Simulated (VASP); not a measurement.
# LiGdSe2 (R-3m) in VASP: notebook

Runs on LiGdSe2. Level: PBEsol. Tasks: single point.

Program: VASP 6.6.1. These are calculated values, not measurements. Logs are shortened: lines on timing, memory, paths and dates and some standing lists are left out, and cuts for length are marked.

**1. The cell of the first run**

Symmetry: R-3m, No. 166, trigonal system. Conventional cell: a = 3.932 Å, b = 3.932 Å, c = 18.580 Å, α = 90.00°, β = 90.00°, γ = 120.00°. Li (site symmetry -3m) has 6 Se at 2.73 Å within 3.6 Å. Gd (site symmetry -3m) has 6 Se at 2.77 Å within 3.6 Å. Within 3.6 Å of Se (site symmetry 3m) lie 3 Li at 2.73 Å and 3 Gd at 2.77 Å.

**2. Single point, PBEsol (20.73 Å³/atom)**

The input, INCAR:

```
PREC     = Accurate       # precision mode
ENCUT    = 1000           # plane-wave cutoff, eV
EDIFF    = 1E-6           # SCF threshold, eV
ISMEAR   = -1             # smearing method
SIGMA    = 0.05           # smearing width, eV
LREAL    = F              # projectors in reciprocal space
LASPH    = T              # aspherical terms in the spheres
NELM     = 300            # most SCF steps
ALGO     = All            # electronic algorithm
ISIF     = 2              # what is computed and relaxed
LWAVE    = F              # write WAVECAR
LCHARG   = F              # write CHGCAR
GGA      = PS             # functional
NBANDS   = 24             # bands
GGA_COMPAT= F            
LMAXMIX  = 6              # l up to which the mixer works
ISEARCH  = 1            
KPAR     = 4
```

The input, KPOINTS:

```
regular mesh
0
Gamma
  6 6 6
```

The input, POSCAR:

```
LiGdSe2
1.0
    1.9661498094      1.1351571218      6.1931920314
   -1.9661498094      1.1351571218      6.1931920314
    0.0000000000     -2.2703142435      6.1931920314
Li Gd Se
1 1 2
Direct
    0.5000000000      0.5000000000      0.5000000000
    0.0000000000      0.0000000000      0.0000000000
    0.7516470200      0.7516470200      0.7516470200
    0.2483529800      0.2483529800      0.2483529800
```

Potentials or basis: VASP PAW PBE potentials, release 64 (Li_sv, Gd, Se).

Command:

```sh
> cat potpaw_PBE.64/Li_sv/POTCAR potpaw_PBE.64/Gd/POTCAR potpaw_PBE.64/Se/POTCAR > POTCAR
> mpirun -np 4 vasp_std > vasp.out
```

OUTCAR:

```text
PREC = Accurate
   ENCUT = 1000
   EDIFF = 1E-6
   ISMEAR = -1
   LREAL = F
   LASPH = T
   NELM = 300
   ISIF = 2
   GGA = PS

 ion  position               nearest neighbor table
   1  0.500  0.500  0.500-
   2  0.000  0.000  0.000-   3 2.77   3 2.77   4 2.77   4 2.77   3 2.77   4 2.77
   3  0.752  0.752  0.752-   2 2.77   2 2.77   2 2.77
   4  0.248  0.248  0.248-   2 2.77   2 2.77   2 2.77

  LATTYP: Found a trigonal (rhomboedric) cell.
 ALAT       =     6.5962075697
 COS(alpha) =     0.8223052570

  Lattice vectors:

 A1 = (   1.9661498094,   1.1351571218,   6.1931920314)
 A2 = (  -1.9661498094,   1.1351571218,   6.1931920314)
 A3 = (   0.0000000000,  -2.2703142435,   6.1931920314)

Analysis of symmetry for initial positions (statically):
=====================================================================
 Subroutine PRICEL returns:
 Original cell was already a primitive cell.

 Routine SETGRP: Setting up the symmetry group for a
 trigonal (rhombohedral) supercell.

 Subroutine GETGRP returns: Found 12 space group operations
 (whereof 12 operations were pure point group operations)
 out of a pool of 12 trial point group operations.

The static configuration has the point symmetry D_3d.

Analysis of symmetry for dynamics (positions and initial velocities):
=====================================================================
 Subroutine PRICEL returns:
 Original cell was already a primitive cell.

 Routine SETGRP: Setting up the symmetry group for a
 trigonal (rhombohedral) supercell.

 Subroutine GETGRP returns: Found 12 space group operations
 (whereof 12 operations were pure point group operations)
 out of a pool of 12 trial point group operations.

The dynamic configuration has the point symmetry D_3d.

 Subroutine INISYM returns: Found 12 space group operations
 (whereof 12 operations are pure point group operations),
 and found     1 'primitive' translations

----------------------------------------------------------------------------------------

                                     Primitive cell

  volume of cell :      82.9351

  direct lattice vectors                    reciprocal lattice vectors
     1.966149809  1.135157122  6.193192031     0.254304121  0.146822553  0.053822541
    -1.966149809  1.135157122  6.193192031    -0.254304121  0.146822553  0.053822541
     0.000000000 -2.270314244  6.193192031     0.000000000 -0.293645106  0.053822541

  length of vectors
     6.596207570  6.596207570  6.596207570     0.298536956  0.298536956  0.298536956

  position of ions in fractional coordinates (direct lattice)
     0.500000000  0.500000000  0.500000000
     0.000000000  0.000000000  0.000000000
     0.751647020  0.751647020  0.751647020
     0.248352980  0.248352980  0.248352980

  ion indices of the primitive-cell ions
   primitive index   ion index
                 1           1
                 2           2
                 3           3
                 4           4

----------------------------------------------------------------------------------------

 KPOINTS: regular mesh

Automatic generation of k-mesh.
 Grid dimensions read from file:
 generate k-points for:    6    6    6

 Generating k-lattice:

  Cartesian coordinates                     Fractional coordinates (reciprocal lattice)
     0.042384020  0.024470425  0.008970424     0.166666667  0.000000000  0.000000000
    -0.042384020  0.024470425  0.008970424     0.000000000  0.166666667  0.000000000
     0.000000000 -0.048940851  0.008970424    -0.000000000 -0.000000000  0.166666667

  Length of vectors
     0.049756159  0.049756159  0.049756159

  Shift w.r.t. Gamma in fractional coordinates (k-lattice)
     0.000000000  0.000000000  0.000000000

 Subroutine IBZKPT returns following result:
 ===========================================

 Found     32 irreducible k-points:

 Following reciprocal coordinates:
            Coordinates               Weight
  0.000000  0.000000  0.000000      1.000000
  0.166667 -0.000000  0.000000      6.000000
  0.333333 -0.000000  0.000000      6.000000
  0.500000 -0.000000  0.000000      3.000000
  0.166667  0.166667  0.000000      6.000000
  0.333333  0.166667  0.000000     12.000000
[... 16 lines left out ...]
  0.500000  0.500000  0.166667      6.000000
 -0.333333  0.500000  0.166667     12.000000
 [... further k-points ...]
   k-points           NKPTS =     32   k-points in BZ     NKDIM =     32   number of bands    NBANDS=     24
   number of dos      NEDOS =    301   number of ions     NIONS =      4
   total plane-waves  NPLWV = 343000
   dimension x,y,z NGX =    70 NGY =   70 NGZ =   70
   dimension x,y,z NGXF=   140 NGYF=  140 NGZF=  140
   ions per type =               1   1   2
   NGX,Y,Z   is equivalent  to a cutoff of  17.64, 17.64, 17.64 a.u.
   NGXF,Y,Z  is equivalent  to a cutoff of  35.28, 35.28, 35.28 a.u.
 SYSTEM =  unknown system
   PREC   = accura    normal or accurate (medium, high low for compatibility)
[... 39 lines left out ...]
 non-spin polarized calculation
  energy-cutoff  :     1000.00
  volume of cell :       82.94
 maximum number of plane-waves:      5978
 NGX is ok and might be reduce to    70
   NGX = 35   NGY = 35   NGZ = 35

 number of electron      33.0000001 magnetization

 Free energy of the ion-electron system (eV)
  ---------------------------------------------------
  ext. energy  EPLUGINS =         0.00000000
  ---------------------------------------------------
  free energy    TOTEN  =       -20.78606534 eV

  energy without entropy =      -20.46768242  energy(sigma->0) =      -20.62687388

 E-fermi :   3.4218     XC(G=0): -10.0521

 val. band max:        3.4198631718   @ k =   0.5000   0.1667   0.1667
 cond. band min:       3.4237459957   @ k =  -0.1667   0.1667   0.0000
 fundamental gap:      0.0038828240
 Fermi energy:         3.4217998659

 k-point     1 :       0.0000    0.0000    0.0000
  band No.  band energies     occupation
      1     -41.7835      2.00000
      2     -38.3972      2.00000
      3     -16.6498      2.00000
      4     -16.3122      2.00000
      5     -16.3122      2.00000
      6      -9.7675      2.00000
[... 16 lines left out ...]
     23       6.9910      0.00000
     24       7.4365      0.00000

 k-point     2 :       0.1667   -0.0000    0.0000
  band No.  band energies     occupation
      1     -41.7833      2.00000
      2     -38.3919      2.00000
      3     -16.6088      2.00000
      4     -16.4455      2.00000
      5     -16.3356      2.00000
      6      -9.5059      2.00000
[... 16 lines left out ...]
     23       7.2148      0.00000
     24       8.0030      0.00000

 k-point     3 :       0.3333   -0.0000    0.0000
  band No.  band energies     occupation
      1     -41.7829      2.00000
      2     -38.3813      2.00000
      3     -16.6991      2.00000
      4     -16.5167      2.00000
      5     -16.3820      2.00000
      6      -9.1033      2.00000
[... 16 lines left out ...]
     23       8.2727      0.00000
     24       8.8889      0.00000

 k-point     4 :       0.5000   -0.0000    0.0000
  band No.  band energies     occupation
      1     -41.7828      2.00000
      2     -38.3760      2.00000
      3     -16.8140      2.00000
      4     -16.4727      2.00000
      5     -16.4048      2.00000
      6      -9.0804      2.00000
[... 16 lines left out ...]
     23       8.8886      0.00000
     24       9.0020      0.00000

 k-point     5 :       0.1667    0.1667    0.0000
  band No.  band energies     occupation
      1     -41.7833      2.00000
      2     -38.3919      2.00000
      3     -16.6095      2.00000
      4     -16.4454      2.00000
      5     -16.3357      2.00000
      6      -9.4774      2.00000
[... 451 lines left out ...]
 k-point    22 :      -0.1667    0.3333    0.1667
  band No.  band energies     occupation
      1     -41.7828      2.00000
      2     -38.3760      2.00000
      3     -16.7475      2.00000
      4     -16.4905      2.00000
      5     -16.4630      2.00000
      6      -8.8125      2.00000
[... 16 lines left out ...]
     23       8.4944      0.00000
     24       8.9196      0.00000

 k-point    23 :       0.5000    0.5000    0.1667
  band No.  band energies     occupation
      1     -41.7829      2.00000
      2     -38.3813      2.00000
      3     -16.6998      2.00000
      4     -16.5191      2.00000
      5     -16.3821      2.00000
      6      -8.9034      2.00000
[... 16 lines left out ...]
     23       8.1238      0.00000
     24       8.6475      0.00000

 k-point    24 :      -0.3333    0.5000    0.1667
  band No.  band energies     occupation
      1     -41.7828      2.00000
      2     -38.3760      2.00000
      3     -16.7473      2.00000
      4     -16.4921      2.00000
      5     -16.4629      2.00000
      6      -8.8658      2.00000
[... 16 lines left out ...]
     23       8.7703      0.00000
     24       9.3324      0.00000

 [... further k-points ...]

------------------------ aborting loop because EDIFF is reached ----------------------------------------

  FORCE on cell =-STRESS in cart. coord.  units (eV):
  Direction    XX          YY          ZZ          XY          YZ          ZX
  --------------------------------------------------------------------------------------
  -------------------------------------------------------------------------------------
  Total        2.3893090      2.3893090      1.7494826     -0.0000000      0.0000000      0.0000000
  in kB       46.1577377     46.1577377     33.7972870     -0.0000000      0.0000000      0.0000000
  external PRESSURE =      42.0375875 kB  Pullay stress =       0.0000000 kB

 VOLUME and BASIS-vectors are now :
 -----------------------------------------------------------------------------
  energy-cutoff  :     1000.00
  volume of cell :       82.94
      direct lattice vectors                 reciprocal lattice vectors
     1.966149809  1.135157122  6.193192031     0.254304121  0.146822553  0.053822541
    -1.966149809  1.135157122  6.193192031    -0.254304121  0.146822553  0.053822541
     0.000000000 -2.270314244  6.193192031     0.000000000 -0.293645106  0.053822541

 POSITION                                       TOTAL-FORCE (eV/Angst)
 -----------------------------------------------------------------------------------
      0.00000      0.00000      9.28979        -0.000000      0.000000      0.000000
      0.00000      0.00000      0.00000         0.000000      0.000000      0.000000
      0.00000      0.00000     13.96528         0.000000      0.000000      0.300374
      0.00000      0.00000      4.61429         0.000000     -0.000000     -0.300374
 -----------------------------------------------------------------------------------
    total drift:                                0.000000      0.000000      0.000000

  FREE ENERGIE OF THE ION-ELECTRON SYSTEM (eV)
  ---------------------------------------------------
  free  energy   TOTEN  =       -20.7860653384 eV

  energy  without entropy=      -20.4676872303  energy(sigma->0) =      -20.62687628
```

Run time: 8.3 min. Hardware: 4 MPI ranks of Intel Xeon Platinum 8488C (Sapphire Rapids), shared host; peak memory 0.98 GiB.

Results:

* Free energy: -20.7861 eV
* Pressure: 4.2 GPa
* Largest force: 0.300 eV/Å
* Band gap on the k mesh: zero (an odd number of electrons rules out a gap without spin polarisation)

Forces in eV/Å, atoms in the order of the input:
```
Li   0.000  0.000  0.000
Gd   0.000  0.000  0.000
Se   0.000  0.000  0.300
Se   0.000  0.000 -0.300
```

Caveat: the cell stands under pressure; the PAW data sets were made with another functional, which shifts forces and pressure a little; spin-orbit coupling is left out, which moves the levels of the heavy elements; an odd number of electrons without spin polarisation forces a metal; a magnetic or distorted state may lie lower; the run has no spin polarisation; semilocal functionals describe open f shells poorly, which spoils levels, moments and volumes. Spin polarisation is off, so any magnetic state and its effect on volume and gap are missing.

**3. Single point, PBEsol (28.27 Å³/atom)**

This run uses another cell than the first one, of 28.27 Å³/atom.

The input, INCAR:

```
PREC = Accurate ; ENCUT = 1000
EDIFF = 1E-6 ; ISMEAR = -1
SIGMA = 0.05 ; LREAL = False
LASPH = True ; NELM = 300
ALGO = All ; ISIF = 2
LWAVE = False ; LCHARG = False
GGA = PS ; NBANDS = 24
GGA_COMPAT = False ; LMAXMIX = 6
ISEARCH = 1 ; KPAR = 4
```

KPOINTS is that of step 2.

The input, POSCAR:

```
LiGdSe2
1.0
    2.1802993743      1.2587964307      6.8677435698
   -2.1802993743      1.2587964307      6.8677435698
    0.0000000000     -2.5175928614      6.8677435698
Li Gd Se
1 1 2
Direct
    0.5000000000      0.5000000000      0.5000000000
    0.0000000000      0.0000000000      0.0000000000
    0.7516470200      0.7516470200      0.7516470200
    0.2483529800      0.2483529800      0.2483529800
```

Potentials or basis: VASP PAW PBE potentials, release 64 (Li_sv, Gd, Se).

Command:

```sh
> cat potpaw_PBE.64/Li_sv/POTCAR potpaw_PBE.64/Gd/POTCAR potpaw_PBE.64/Se/POTCAR > POTCAR
> mpirun -np 4 vasp_std > vasp.out
```

Run time: 31 min. Hardware: 4 MPI ranks of Intel Xeon Platinum 8259CL at 2.50GHz (Skylake/Cascade Lake), shared host; peak memory 1.4 GiB.

The run converged. Its results:

```yaml
Free_energy: -20.1067 eV
Pressure: -8.0 GPa
Largest_force: 0.855 eV/Å
Band_gap_on_the_k_mesh: zero (an odd number of electrons rules out a gap without spin polarisation)
```

Forces in eV/Å, atoms in the order of the input:
```
Li   0.000  0.000  0.000
Gd   0.000  0.000  0.000
Se   0.000  0.000 -0.855
Se   0.000  0.000  0.855
```

Stress tensor (GPa, compression positive):
```
-8.12  0.00  0.00
 0.00 -8.12  0.00
 0.00  0.00 -7.80
```

Levels at points of the mesh, in eV from the Fermi level:
```tsv
k point	band 15	band 16	band 17	band 18	band 19	band 20
(0.00, 0.00, 0.00)	-0.03	-0.03	0.00	0.39	0.39	0.47
(0.50, 0.00, 0.00)	-0.07	-0.05	-0.03	0.00	0.05	0.18
(0.50, 0.50, 0.00)	-0.07	-0.05	-0.03	0.01	0.11	0.13
(0.50, 0.50, 0.50)	-0.03	-0.03	0.00	0.11	0.34	0.34
```

Caveat: the cell stands under tension; the PAW data sets were made with another functional, which shifts forces and pressure a little; spin-orbit coupling is left out, which moves the levels of the heavy elements; an odd number of electrons without spin polarisation forces a metal; a magnetic or distorted state may lie lower; the run has no spin polarisation; semilocal functionals describe open f shells poorly, which spoils levels, moments and volumes.

**4. Single point, PBEsol (17.91 Å³/atom)**

This run uses another cell than the first one, of 17.91 Å³/atom.

The input, INCAR:

```
PREC     = Accurate       # precision mode
ENCUT    = 1000           # plane-wave cutoff, eV
EDIFF    = 1E-6           # SCF threshold, eV
ISMEAR   = -1             # smearing method
SIGMA    = 0.05           # smearing width, eV
LREAL    = False          # projectors in reciprocal space
LASPH    = True           # aspherical terms in the spheres
NELM     = 300            # most SCF steps
ALGO     = All            # electronic algorithm
ISIF     = 2              # what is computed and relaxed
LWAVE    = False          # write WAVECAR
LCHARG   = False          # write CHGCAR
GGA      = PS             # functional
NBANDS   = 24             # bands
GGA_COMPAT= False        
LMAXMIX  = 6              # l up to which the mixer works
ISEARCH  = 1            
KPAR     = 4
```

The input, KPOINTS:

```
Automatic mesh
0
Gamma
  6 6 6
```

The input, POSCAR:

```
LiGdSe2
1.0
    1.8723782125      1.0810180650      5.8978200793
   -1.8723782125      1.0810180650      5.8978200793
    0.0000000000     -2.1620361300      5.8978200793
Li Gd Se
1 1 2
Direct
    0.5000000000      0.5000000000      0.5000000000
    0.0000000000      0.0000000000      0.0000000000
    0.7516470200      0.7516470200      0.7516470200
    0.2483529800      0.2483529800      0.2483529800
```

Command:

```sh
> cat potpaw_PBE.64/Li_sv/POTCAR potpaw_PBE.64/Gd/POTCAR potpaw_PBE.64/Se/POTCAR > POTCAR
> mpirun -np 4 vasp_std > vasp.out
```

Run time: 8.6 min. Hardware: 4 MPI ranks of Intel Xeon Platinum 8259CL at 2.50GHz (Skylake/Cascade Lake), shared host; peak memory 0.96 GiB.

It converged, with:

```yaml
Free_energy: -20.0578 eV
Pressure: 17.9 GPa
Largest_force: 1.241 eV/Å
Band_gap_on_the_k_mesh: zero (an odd number of electrons rules out a gap without spin polarisation)
```

Forces in eV/Å, atoms in the order of the input:
```
Li   0.000  0.000  0.000
Gd   0.000  0.000  0.000
Se   0.000  0.000  1.241
Se   0.000  0.000 -1.241
```

Stress tensor (GPa, compression positive):
```
18.89  0.00  0.00
 0.00 18.89  0.00
 0.00  0.00 16.00
```

Levels at points of the mesh, in eV from the Fermi level:
| k point | band 15 | band 16 | band 17 | band 18 | band 19 | band 20 |
| --- | --- | --- | --- | --- | --- | --- |
| (0.00, 0.00, 0.00) | -0.04 | -0.04 | 0.06 | 0.84 | 0.84 | 1.05 |
| (0.50, 0.00, 0.00) | -0.11 | -0.06 | -0.02 | 0.00 | 0.14 | 0.50 |
| (0.50, 0.50, 0.00) | -0.14 | -0.07 | -0.03 | 0.03 | 0.27 | 0.37 |
| (0.50, 0.50, 0.50) | -0.04 | -0.04 | 0.06 | 0.36 | 0.73 | 0.73 |

Caveat: the cell stands under pressure; the PAW data sets were made with another functional, which shifts forces and pressure a little; spin-orbit coupling is left out, which moves the levels of the heavy elements; an odd number of electrons without spin polarisation forces a metal; a magnetic or distorted state may lie lower; the run has no spin polarisation; semilocal functionals describe open f shells poorly, which spoils levels, moments and volumes.

**5. The runs side by side**

| cell | gap on the mesh (eV) | pressure (GPa) | largest force (eV/Å) |
| --- | --- | --- | --- |
| a = 6.596 Å, angles 34.7°, 4 atoms | none | 4.2 | 0.30 |
| a = 7.315 Å, angles 34.7°, 4 atoms | none | -8.0 | 0.86 |
| a = 6.282 Å, angles 34.7°, 4 atoms | none | 17.9 | 1.24 |

Alike in all rows: task single point; level PBEsol; potentials or basis VASP PAW PBE potentials, release 64 (Li_sv, Gd, Se); no spin polarisation; k mesh 6 × 6 × 6; cutoff (eV) 1000; smearing fermi-dirac 0.05 eV.

Caveats: the PAW data sets were made with another functional, which shifts forces and pressure a little; spin-orbit coupling is left out, which moves the levels of the heavy elements; an odd number of electrons without spin polarisation forces a metal; a magnetic or distorted state may lie lower; the run has no spin polarisation; semilocal functionals describe open f shells poorly, which spoils levels, moments and volumes; the cell stands under pressure (at least some runs).

Absolute energies hang on the potentials; compare differences alone.
